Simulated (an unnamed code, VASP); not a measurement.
# Cross-check of CuI between VASP and the unnamed code, part 2 of 2

Aim: how closely do two programs agree when they are given the same cell, functional and k mesh?  The cell is taken from a series of runs on this material, whose earlier steps may have relaxed or scaled it; both programs get it as it stands.

VASP 6.6.1 and the unnamed code.

So far: Starting point; VASP: single point, LDA.

### Step 3. The unnamed code: single point, LDA

Level of this step: the unnamed code beside VASP: Kohn-Sham DFT, plane waves, LDA (unnamed code).

The unnamed code runs on its default PAW (the set named soft_2) files.

The same cell, functional (in two slightly different forms), mesh and smearing now go to the unnamed code, which takes its cutoff from its data sets.

input.yaml

```yaml
crystal:
  lattice:
    - [8.5743768287, 0.0, 0.0]
    - [-4.2871884143, 7.4256281552, 0.0]
    - [0.0, 0.0, 24.9595933526]
  atoms:
    - { symbol: Cu, position: [0.5, 0.0, 0.30769732] }
    - { symbol: Cu, position: [0.5, 0.5, 0.30769732] }
    - { symbol: Cu, position: [0.0, 0.0, 0.30769732] }
    - { symbol: Cu, position: [0.0, 0.5, 0.30769732] }
    - { symbol: Cu, position: [0.66666667, 0.83333333, 0.4494704706] }
    - { symbol: Cu, position: [0.66666667, 0.33333333, 0.4494704706] }
    - { symbol: Cu, position: [0.16666667, 0.83333333, 0.4494704706] }
    - { symbol: Cu, position: [0.16666667, 0.33333333, 0.4494704706] }
    - { symbol: I, position: [0.16666667, 0.83333333, 0.34275874] }
    - { symbol: I, position: [0.16666667, 0.33333333, 0.34275874] }
    - { symbol: I, position: [0.66666667, 0.83333333, 0.34275874] }
    - { symbol: I, position: [0.66666667, 0.33333333, 0.34275874] }
    - { symbol: I, position: [0.33333333, 0.66666667, 0.4737604747] }
    - { symbol: I, position: [0.33333333, 0.16666667, 0.4737604747] }
    - { symbol: I, position: [0.83333333, 0.66666667, 0.4737604747] }
    - { symbol: I, position: [0.83333333, 0.16666667, 0.4737604747] }
hamiltonian:
  xc: lda
  pseudopotentials: { kind: paw }
kpoints:
  mp_grid: { grid: [2, 2, 1] }
scf:
  occupations: { method: gaussian, width: 0.05 }
  n_extra_bands: 8
efield:
  axis: 3
  dipole_correction: true
  ramp_width: 0.04
output:
  forces: true
  eigenvalues: true
```

Command:

```sh
dft run input.yaml --threads 8 --pin off --max-ram 18432MiB --backend cpu --events-out ev --progress --plain --runs-dir out
```

Numbers of over 12 decimals in the logs are rounded to 6 here.

What it wrote:

```text
scf.n_extra_bands = 8 over 144 filled bands (N_el = 288.0): the run solves 152 bands
Engine: dft, aarch64-unknown-linux-gnu
Pseudopotentials: kind: paw
Pseudopotential: Cu, paw, valence charge 19, recommended cutoff 420 eV (normal), Cu.paw
Pseudopotential: I, paw, valence charge 17, recommended cutoff 420 eV (normal), I.paw
Functional definition: SPW92
  exchange = slater_x
  correlation = pw_c
Crystal: 16 atoms, lattice volume = 1589.181 Å³
Basis set: ecut = 420 eV, 31121 PW (Γ)
Bands: 152, of which v1, the nominal top of the filled ones, is band 144 counted from 1 (143 counted from 0)
Symmetry: 24 space group operations
Space group: P3m1 (ITA 156), of the structure as read, at distance tolerance 1.2e-4 Å
k-points: 2 of 4
Non-local potential: Cu, projectors of the file, l = 0: 3, l = 1: 2, l = 2: 3, l = 3: 1
Non-local potential: I, projectors of the file, l = 0: 2, l = 1: 2, l = 2: 2, l = 3: 2
PAW form: soft (Blöchl's): semilocal exchange-correlation on the pseudo side does not see the compensation charge
PAW frozen core: Cu, regenerated for the run's functional, and the local potential with it (the file was generated under x = pbe(κ = 0.804, μ = 0.219515), c = pbe(β = 0.066725))
PAW frozen core: I, regenerated for the run's functional, and the local potential with it (the file was generated under x = pbe(κ = 0.804, μ = 0.219515), c = pbe(β = 0.066725))
PAW one-centre angular grid: Cu, 590 points (default); XC on 64 Gauss nodes
PAW one-centre angular grid: I, 590 points (default); XC on 64 Gauss nodes
Initial density: superposition of atomic densities (neutral atoms: chi_scale 0, normalization atom), corrected by the library's trained network
Initial wavefunctions: pseudopotential atomic-orbital guess
Functional: x = slater, c = lda
SCF iter   1: F=—  HF=-111290.132388 eV  |F-HF|=—  |Δ(HF+E_count)|=         —  Δρ=5.64e-3  dr2=2.58e-1  ethr=1.77e-3  p=-0.549 e·Å  D=-6.26e-2 V/Å  ΔV_dip=1.56 eV  dr2_dipole=6.87e-3  V_vac-E_F(+/−)=4.97/3.41 eV  ⟨swp⟩=8.5  Hψ=1430  notcnv=0
efield: sawtooth ramp at fractional position 0.8707 (placed from the atoms, in the widest stretch of the axis that holds none; the zero of the levels goes with the place), width 0.0400; the density the first Hamiltonian is built on has a dipole p = -0.549 e·Å; the dipole correction subtracts the counter field D = -6.26e-2 V/Å, which shifts the + side's vacuum level by +1.56 eV against the − side's; the planar-averaged density in the ramp window peaks in size at 3.2e-6 e/Å³
preconditioner: auto → Resta (q_TF=auto, 2.052 Å⁻¹)  ε∞=4.4  [insulator: Δε(μ)=0.704 eV  Ē_g=6.048 eV  σ=0.050 eV  W_gap=1.00  n_scr=226 (ndim 8)  ℏωp=11.2 eV  f_vac=0.704  D(μ)=0.00/eV (n_scr^D=0)  ε∞_Penn≈4.4  vacuum switching on, ρ_ref=2.7e-3 e/Å³]
SCF iter   2: F=—  HF=-111290.146144 eV  |F-HF|=—  |Δ(HF+E_count)|=   1.38e-2  Δρ=4.33e-3  dr2=2.15e-1  ethr=8.97e-5  p=-0.513 e·Å  D=-5.85e-2 V/Å  ΔV_dip=1.46 eV  dr2_dipole=3.98e-4  V_vac-E_F(+/−)=5.04/3.58 eV  ⟨swp⟩=2.0  Hψ=681  notcnv=0  defer=7
SCF iter   3: F=—  HF=-111290.088682 eV  |F-HF|=—  |Δ(HF+E_count)|=   5.75e-2  Δρ=1.47e-3  dr2=1.69e-2  ethr=7.46e-5  p=-0.523 e·Å  D=-5.96e-2 V/Å  ΔV_dip=1.49 eV  dr2_dipole=2.87e-4  V_vac-E_F(+/−)=4.97/3.48 eV  ⟨swp⟩=2.0  Hψ=427  notcnv=0  defer=7
SCF iter   4: F=—  HF=-111290.087278 eV  |F-HF|=—  |Δ(HF+E_count)|=   1.40e-3  Δρ=6.07e-4  dr2=3.91e-3  ethr=5.88e-6  p=-0.519 e·Å  D=-5.91e-2 V/Å  ΔV_dip=1.48 eV  dr2_dipole=3.92e-5  V_vac-E_F(+/−)=4.95/3.47 eV  ⟨swp⟩=2.0  Hψ=468  notcnv=0  defer=7
SCF iter   5: F=—  HF=-111290.086783 eV  |F-HF|=—  |Δ(HF+E_count)|=   4.95e-4  Δρ=2.85e-4  dr2=8.31e-4  ethr=1.36e-6  p=-0.521 e·Å  D=-5.93e-2 V/Å  ΔV_dip=1.48 eV  dr2_dipole=1.74e-7  V_vac-E_F(+/−)=4.94/3.46 eV  ⟨swp⟩=2.0  Hψ=613  notcnv=0  defer=7
SCF iter   6: F=—  HF=-111290.086791 eV  |F-HF|=—  |Δ(HF+E_count)|=   7.21e-6  Δρ=8.94e-5  dr2=1.09e-4  ethr=2.89e-7  p=-0.522 e·Å  D=-5.95e-2 V/Å  ΔV_dip=1.48 eV  dr2_dipole=4.86e-7  V_vac-E_F(+/−)=4.94/3.46 eV  ⟨swp⟩=2.0  Hψ=402  notcnv=0  defer=7
SCF iter   7: F=—  HF=-111290.086894 eV  |F-HF|=—  |Δ(HF+E_count)|=   1.04e-4  Δρ=2.89e-5  dr2=1.17e-5  ethr=3.78e-8  p=-0.522 e·Å  D=-5.95e-2 V/Å  ΔV_dip=1.48 eV  dr2_dipole=6.36e-11  V_vac-E_F(+/−)=4.94/3.46 eV  ⟨swp⟩=2.0  Hψ=414  notcnv=0  defer=7
SCF iter   8: F=—  HF=-111290.086489 eV  |F-HF|=—  |Δ(HF+E_count)|=   4.05e-4  Δρ=8.25e-6  dr2=1.17e-6  ethr=4.07e-9  p=-0.523 e·Å  D=-5.95e-2 V/Å  ΔV_dip=1.49 eV  dr2_dipole=2.11e-8  V_vac-E_F(+/−)=4.94/3.46 eV  ⟨swp⟩=2.0  Hψ=441  notcnv=0  defer=7
SCF iter   9: F=-111290.086491 eV  HF=-111290.086491 eV  |F-HF|=1.34e-7  |Δ(HF+E_count)|=   1.79e-6  Δρ=1.76e-6  dr2=7.76e-8  ethr=3.47e-11  p=-0.523 e·Å  D=-5.95e-2 V/Å  ΔV_dip=1.49 eV  dr2_dipole=9.58e-10  V_vac-E_F(+/−)=4.94/3.46 eV  ⟨swp⟩=11.0  Hψ=1796  notcnv=0
SCF 1 converged in 9 iterations: F = -111290.086491 eV  dr2 = 7.76e-8
  greatest PAW one-centre occupation: 1.000 electrons in one spin orbital (limit 2), on the Cu atom at site 3 (counted from 0), in its partial waves of l = 1
SCF converged after 9 iterations
Free energy (F): -111290.086491 eV
Harris-Foulkes:  -111290.086491 eV  (|F-HF|=1.34e-7)
Internal energy: -111290.086491 eV  (E = F + TS)
E sigma→0 (E₀):  -111290.086491 eV
Fermi energy:    -0.672193 eV
Dipole field:    D = -0.059523 V/Å  (p = -0.522750 e·Å, saw-weighted, corrected)
Work function:   Φ+ = 4.9423 eV   Φ− = 3.4566 eV
Levels:          The Fermi level and band energies are counted from a zero that moves with the ramp; work functions are not
--- Per-component energies (eV) ---
  E_band       = -9594.696674
  E_kinetic    = 3926.024686
  E_local      = -337155.450703  (includes V_loc(G=0)·N_el)
  E_nonlocal   = 2580.636337
  E_hartree    = 165068.992306
  E_xc         = -1708.593288
  E_vxc        = -1924.505785  (∫ρ·V_xc dr)
  E_paw        = -50126.989238  (= ΣΔE_a)
  E_vpaw       = -7160.169455  (= ΣTr[D̂ρ^β])
  E_aug_tail   = 0.002143  (compensation charges beyond the density's cutoff)
  E_efield     = 0.015558  (sawtooth field / dipole correction)
  E_vefield    = 0.830604  (∫n·V_field dr)
  E_ewald      = 106115.428708
  E_core_change = 9.847001  (= ΣΔE_core)
  E_smearing   = -0.000000  (= −TS)
  E_closure    = -0.000000  (closes the sum)
  Σ components = -111290.086491   (vs F -111290.086491, Δ=0.00e0)
--- Forces (eV/Å), atoms counted from 1 ---
  atom   1  Cu     0.00000000     0.00000000     1.09951054
  atom   2  Cu     0.00000000     0.00000000     1.09951054
  atom   3  Cu     0.00000000     0.00000000     1.09951054
  atom   4  Cu     0.00000000     0.00000000     1.09951054
  atom   5  Cu     0.00000000     0.00000000    -0.00774528
  atom   6  Cu     0.00000000     0.00000000    -0.00774528
  atom   7  Cu     0.00000000     0.00000000    -0.00774528
  atom   8  Cu     0.00000000     0.00000000    -0.00774528
  atom   9  I     -0.00000000     0.00000000    -1.06126752
  atom  10  I     -0.00000000     0.00000000    -1.06126752
  atom  11  I     -0.00000000     0.00000000    -1.06126752
  atom  12  I     -0.00000000    -0.00000000    -1.06126752
  atom  13  I     -0.00000000    -0.00000000    -0.03037570
  atom  14  I      0.00000000    -0.00000000    -0.03037570
  atom  15  I     -0.00000000    -0.00000000    -0.03037570
  atom  16  I     -0.00000000    -0.00000000    -0.03037570
  max |Σ_I F_I| component: 4.88e-4 eV/Å
--- Band table (eV) ---
  k-point 0: bands = [... 140 lower, -1.9220, -1.9220, -1.0647, -1.0647, -0.2818, 0.4156, 0.4156, 0.4156, ... 4 higher]
  k-point 1: bands = [... 140 lower, -1.9909, -1.9909, -1.6678, -1.6678, 0.3082, 0.3082, 0.6328, 0.6328, ... 4 higher]
```

Run time: 5.8 s. Hardware: 8 threads of Arm Neoverse V2, shared host; peak memory 2.6 GiB.

### Step 4. Side by side

Known differences besides the PAW data sets themselves: the two LDA forms differ slightly; the data sets hold 288 valence electrons in the unnamed code (default PAW (the set named soft_2) files) and 144 in VASP; the cutoff is 420 eV in the unnamed code and 400 eV in VASP; the unnamed code makes its cores anew for this functional, VASP keeps those of its LDA data sets. Total energies have different zeros and are not compared.

The two programs side by side:

| quantity | unnamed code | VASP | difference |
| --- | --- | --- | --- |
| gap on the k mesh (eV) | 0.783 | 0.800 | -0.017 |

Forces on 10 of the 16 atoms, picked by the larger force of the two programs (eV/Å; atoms numbered as in POSCAR):

```
atom       unnamed x, y, z          VASP x, y, z
 Cu1   0.000, 0.000, 1.100   0.000, 0.000, 1.093
 Cu2   0.000, 0.000, 1.100   0.000, 0.000, 1.093
 Cu3   0.000, 0.000, 1.100   0.000, 0.000, 1.093
 Cu4   0.000, 0.000, 1.100   0.000, 0.000, 1.093
  I9  0.000, 0.000, -1.061  0.000, 0.000, -1.062
 I10  0.000, 0.000, -1.061  0.000, 0.000, -1.062
 I11  0.000, 0.000, -1.061  0.000, 0.000, -1.062
 I12  0.000, 0.000, -1.061  0.000, 0.000, -1.062
 I13  0.000, 0.000, -0.030  0.000, 0.000, -0.029
 I14  0.000, 0.000, -0.030  0.000, 0.000, -0.029
```

The forces differ by 2.5 meV/Å r.m.s., which is 0.6 % of the r.m.s. force of 0.44 eV/Å (both taken over all components).

### Step 5. What moves the difference

How far does this hang on the set-up? Further runs change one program's set-up at a time, as the table lists.

```
                                                             run  r.m.s. force difference (% of the r.m.s. force)
                                                        as above                                             0.58
VASP with the data sets Cu_sv_GW and I_GW and a cutoff of 750 eV                                             0.52
```

### Step 6. Outcome

```yaml
r_m_s_force_difference_single_point_lda: 0.58 % of the r.m.s. force
```

**Reading.** The r.m.s. force difference is 0.58 % of the r.m.s. force (single point, LDA), within the 3 % picked in this series as the mark of a large difference. For single point, LDA: no further run halves the r.m.s. force difference. Differences of this kind measure data sets and numerical settings, not the functional's error against experiment.

[Lines on the potential files, build, host, timing and source positions are cut from VASP's logs without a mark.]

[Logs are printed without paths, hosts, clocks, repeated set-up lines and the standing remarks that a program may print on its own settings, such as how far it seeks lower states.]

[Hosts, paths, dates, database ids (printed as entryN), source tags and the programs' standing remarks are cut or masked in the printed files.]
